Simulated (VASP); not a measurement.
# HfTaNO3 (P1) in VASP: a series of runs, part 2 of 2

VASP 6.6.1. The steps go on from the part before.

## 3. Single point, LDA

Input file INCAR:

```
SYSTEM = HfTaNO3
PREC     = Accurate       ! precision mode
ENCUT    = 450            ! plane-wave cutoff, eV
EDIFF    = 0.001          ! SCF threshold, eV
ISMEAR   = 0              ! smearing method
SIGMA    = 0.05           ! smearing width, eV
LREAL    = .FALSE.        ! projectors in reciprocal space
LASPH    = .TRUE.         ! aspherical terms in the spheres
NELM     = 100            ! most SCF steps
ALGO     = Normal         ! electronic algorithm
ISIF     = 2              ! what is computed and relaxed
LWAVE    = .FALSE.        ! write WAVECAR
LCHARG   = .FALSE.        ! write CHGCAR
NBANDS   = 31             ! bands
ADDGRID  = .FALSE.
```

Input file KPOINTS:

```
Automatic mesh
0
G
  5 5 3
  0 0 0
```

Input file POSCAR:

```
HfTaNO3
1.0
    3.5234550000      0.0000000000      0.0000000000
    0.0000000000      3.5895890000      0.0000000000
    0.0000000000      0.0000000000      5.2942510000
Ta Hf O N
1 1 3 1
Direct
    0.5018020000      0.4808960000      0.7554750000
   -0.0031720000      0.0045680000      0.2188180000
   -0.0072210000      0.5322390000      0.0629690000
    0.5220440000      0.0152280000      0.4397860000
    0.0062590000      0.4829320000      0.5896270000
    0.4849890000      0.0026820000      0.9300710000
```

Potentials or basis: VASP PAW LDA potentials, release 64 (Ta_pv, Hf_pv, O, N).

The run is started by

```sh
$ cat potpaw_LDA.64/Ta_pv/POTCAR potpaw_LDA.64/Hf_pv/POTCAR potpaw_LDA.64/O/POTCAR potpaw_LDA.64/N/POTCAR > POTCAR
$ mpirun -np 1 vasp_std > vasp.out
```

OUTCAR:

```text
SYSTEM = HfTaNO3
   PREC = Accurate
   ENCUT = 450
   EDIFF = 0.001
   ISMEAR = 0
   LREAL = .FALSE.
   LASPH = .TRUE.
   NELM = 100
   ISIF = 2

 Found     38 irreducible k-points:

 Following reciprocal coordinates:
            Coordinates               Weight
  0.000000  0.000000  0.000000      1.000000
  0.200000  0.000000  0.000000      2.000000
  0.400000  0.000000  0.000000      2.000000
  0.000000  0.200000  0.000000      2.000000
  0.200000  0.200000  0.000000      2.000000
  0.200000 -0.200000  0.000000      2.000000
   k-points           NKPTS =     38   k-points in BZ     NKDIM =     38   number of bands    NBANDS=     31
[... 284 lines left out ...]
  -------------------------------------------------------------------------------------
  Total       -5.8416256     -2.4156957     -3.7307065      0.1159530      0.0657188     -0.7685825
  in kB     -139.7739754    -57.8009304    -89.2655085      2.7744361      1.5724684    -18.3900583
  external PRESSURE =     -95.6134714 kB  Pullay stress =       0.0000000 kB

 VOLUME and BASIS-vectors are now :
 -----------------------------------------------------------------------------
  energy-cutoff  :      450.00
  volume of cell :       66.96
      direct lattice vectors                 reciprocal lattice vectors
     3.523455000  0.000000000  0.000000000     0.283812338  0.000000000  0.000000000
     0.000000000  3.589589000  0.000000000     0.000000000  0.278583426  0.000000000
     0.000000000  0.000000000  5.294251000     0.000000000  0.000000000  0.188884131

 POSITION                                       TOTAL-FORCE (eV/Angst)
 -----------------------------------------------------------------------------------
      1.76808      1.72622      3.99967         0.179422      0.062191      0.133824
      3.51228      0.01640      1.15848         0.512027      2.083701      1.628185
      3.49801      1.91052      0.33337        -0.188406     -2.782355     -0.703698
      1.83940      0.05466      2.32834        -1.022521     -0.012002     -0.452075
      0.02205      1.73353      3.12163         0.035133      0.383678     -0.426430
      1.70884      0.00963      4.92403         0.484345      0.264787     -0.179805
 -----------------------------------------------------------------------------------
    total drift:                                0.000756     -0.004563     -0.004028

  FREE ENERGIE OF THE ION-ELECTRON SYSTEM (eV)
  ---------------------------------------------------
  free  energy   TOTEN  =       -65.6349251604 eV

  energy  without entropy=      -65.6349251604  energy(sigma->0) =      -65.63492516
```

OSZICAR:

```text
N       E                     dE             d eps       ncg     rms          rms(c)
DAV:   1     0.281030327700E+03    0.28103E+03   -0.22762E+04  2356   0.128E+03
DAV:   2    -0.613621801545E+02   -0.34239E+03   -0.32936E+03  2967   0.363E+02
DAV:   3    -0.781449657314E+02   -0.16783E+02   -0.16702E+02  2876   0.781E+01
DAV:   4    -0.783186413101E+02   -0.17368E+00   -0.17358E+00  3014   0.862E+00
DAV:   5    -0.783203440241E+02   -0.17027E-02   -0.17026E-02  2967   0.791E-01    0.677E+01
DAV:   6    -0.661316044312E+02    0.12189E+02   -0.58734E+01  2719   0.430E+01    0.457E+01
DAV:   7    -0.657913354553E+02    0.34027E+00   -0.41589E+00  2855   0.116E+01    0.294E+01
DAV:   8    -0.656998133326E+02    0.91522E-01   -0.86431E-01  2834   0.640E+00    0.908E+00
DAV:   9    -0.656358952268E+02    0.63918E-01   -0.19736E-01  2664   0.302E+00    0.169E+00
DAV:  10    -0.656352996296E+02    0.59560E-03   -0.16135E-02  3006   0.816E-01    0.780E-01
DAV:  11    -0.656349251604E+02    0.37447E-03   -0.21592E-03  2095   0.363E-01
   1 F= -.65634925E+02 E0= -.65634925E+02  d E =-.267224E-23
```

stdout:

```text
POSCAR found type information on POSCAR TaHfO N
 POSCAR found :  4 types and       6 ions
 scaLAPACK will be used
 LDA part: xc-table for (Slater(with rela. corr.)+CA(PZ))
 , standard interpolation
 POSCAR, INCAR and KPOINTS ok, starting setup
 FFT: planning ... GRIDC
 FFT: planning ... GRID_SOFT
 FFT: planning ... GRID
 WAVECAR not read
 entering main loop
```

These settings aren't checked as converged: the numbers below hold their error.

What came out:

```
Free energy            : -65.6349 eV
Largest force          : 2.876 eV/Å
Band gap on the k mesh : 2.23 eV, indirect (least direct gap 2.34 eV)
```

Caveat: the cutoff is under 1.25 times the usual one of these potentials, so pressure, stress and relaxed cells hold a basis-set (Pulay) error; spin-orbit coupling is left out, which moves the levels of the heavy elements; an odd mesh through Γ misses points on the zone boundary, where band edges often lie.

## 4. Single point, LDA

Edit INCAR of step 3 so:

```diff
@@ -3,3 +3,3 @@
 ENCUT    = 450            ! plane-wave cutoff, eV
-EDIFF    = 0.001          ! SCF threshold, eV
+EDIFF    = 1E-5           ! SCF threshold, eV
 ISMEAR   = 0              ! smearing method
```

KPOINTS is that of step 3.

POSCAR is that of step 3.

The run is started by

```sh
$ cat potpaw_LDA.64/Ta_pv/POTCAR potpaw_LDA.64/Hf_pv/POTCAR potpaw_LDA.64/O/POTCAR potpaw_LDA.64/N/POTCAR > POTCAR
$ mpirun -np 1 vasp_std > vasp.out
```

The run converged, but some of its settings lie outside the range that counts as converged, so its numbers aren't taken as properties of the crystal.

What came out:

```
Free energy            : -65.6349 eV
Largest force          : 2.867 eV/Å
Band gap on the k mesh : 2.23 eV, indirect (least direct gap 2.34 eV)
```

Caveat: the cutoff is under 1.25 times the usual one of these potentials, so pressure, stress and relaxed cells hold a basis-set (Pulay) error; spin-orbit coupling is left out, which moves the levels of the heavy elements; an odd mesh through Γ misses points on the zone boundary, where band edges often lie.

## 5. Single point, LDA

Edit INCAR of step 4 so:

```diff
@@ -3,3 +3,3 @@
 ENCUT    = 450            ! plane-wave cutoff, eV
-EDIFF    = 1E-5           ! SCF threshold, eV
+EDIFF    = 1E-7           ! SCF threshold, eV
 ISMEAR   = 0              ! smearing method
@@ -14,2 +14,2 @@
 NBANDS   = 31             ! bands
-ADDGRID  = .FALSE.
+ADDGRID  = .TRUE.
```

KPOINTS is that of step 4.

POSCAR is that of step 4.

The run is started by

```sh
$ cat potpaw_LDA.64/Ta_pv/POTCAR potpaw_LDA.64/Hf_pv/POTCAR potpaw_LDA.64/O/POTCAR potpaw_LDA.64/N/POTCAR > POTCAR
$ mpirun -np 1 vasp_std > vasp.out
```

These settings aren't checked as converged: the numbers below hold their error.

What came out:

```yaml
Free_energy: -65.6349 eV
Largest_force: 2.867 eV/Å
Band_gap_on_the_k_mesh: 2.22 eV, indirect (least direct gap 2.34 eV)
```

Caveat: the cutoff is under 1.25 times the usual one of these potentials, so pressure, stress and relaxed cells hold a basis-set (Pulay) error; spin-orbit coupling is left out, which moves the levels of the heavy elements; an odd mesh through Γ misses points on the zone boundary, where band edges often lie.
